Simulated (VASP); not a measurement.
# Ta: electronic free energy of the static lattice less the lowest against volume, fitted and tested on a withheld row

System: Ta, 1 Ta in the cell, space group Im-3m. From the study “A VASP study of Ta (r2SCAN): structure first, properties next”.

Method: r2SCAN; plane waves and PAW (Ta_pv) (VASP 6.6.1). Settings shared by all rows: PAW datasets (Ta_pv), PAW release PBE 64, 8×8×8 k-mesh, ENCUT 400 eV, ISMEAR 1, SIGMA 0.2 eV. Spin-orbit coupling is left out, and with elements this heavy it would split and shift bands near the Fermi level. The k-sampling is coarse for a metal, so the Fermi level, pressures and the shape of the cell carry errors. All values are for a static lattice at zero temperature.

Each row is one run; the cell is scaled evenly and the fractional positions agree within 0.0002.

Results; the value marked ? is withheld:

| volume (Å³/atom) | electronic free energy of the static lattice less the lowest (meV/atom) |
| --- | --- |
| 16.803 | 47.46 |
| 17.16 | 20.41 |
| 17.518 | ? |
| 17.875 | 0.00 |
| 18.233 | 4.27 |
| 18.59 | 16.72 |
| 18.948 | 36.46 |

Q: What electronic free energy of the static lattice less the lowest should the row at volume = 17.518 Å³/atom hold? Fit a suitable law to the other rows.

**Law.** Energy against volume follows the Birch–Murnaghan form, which is a polynomial in the Eulerian strain: third order, a cubic in t = (V/17.875)^(−2/3) − 1. In symbols, E = c0 + c1 t + c2 t² + c3 t³, with electronic free energy of the static lattice less the lowest in meV/atom.

**Fit.** Least squares on 6 rows gives c0 = 0.013689, c1 = 14.2654, c2 = 25928.5 and c3 = 12224.5.

| volume (Å³/atom) | t | computed | fit | computed − fit |
| --- | --- | --- | --- | --- |
| 16.803 | 0.042092 | 47.46 | 47.465 | -0.005 |
| 17.16 | 0.027588 | 20.41 | 20.399 | 0.011 |
| 17.875 | 0 | 0.00 | 0.014 | -0.014 |
| 18.233 | -0.013133 | 4.27 | 4.271 | -0.001 |
| 18.59 | -0.025808 | 16.72 | 16.705 | 0.015 |
| 18.948 | -0.038118 | 36.46 | 36.467 | -0.007 |

The slope vanishes at t = -2.75e-4, so the minimum lies at V = 17.875 × (1 + t)^(−3/2) = 17.88 Å³/atom. There B = V d²E/dV² = (4/9)(1 + t)² (d²E/dt²) / V = 206 GPa.

**Prediction.** At volume = 17.518 Å³/atom, t = 0.01354, so the law predicts 4.991 meV/atom. The computed value is 5.00 meV/atom, 0.009 above the prediction. The row lies between fitted rows, so this is an interpolation. The miss is about equal to the rms residual of the fit, 0.010.

Measured cost of this study's runs, whether or not they are used above (VASP, SCF, r2SCAN, Ta, 1 atom, k-mesh 8×8×8, cutoff 400 eV): 6 runs, 18 to 32 s each, on 2 MPI ranks of AMD EPYC 7R43 (Zen 3), shared host.

[Hosts, paths, dates, database ids (printed as entryN), source tags and the programs' standing remarks are cut or masked in the printed files.]

[A measured line is paired with the nearest computed mode of its activity, which favours agreement.]

[In band tables of VASP the shares of atoms and orbitals are scaled to a sum of 1 inside the atoms' spheres.]
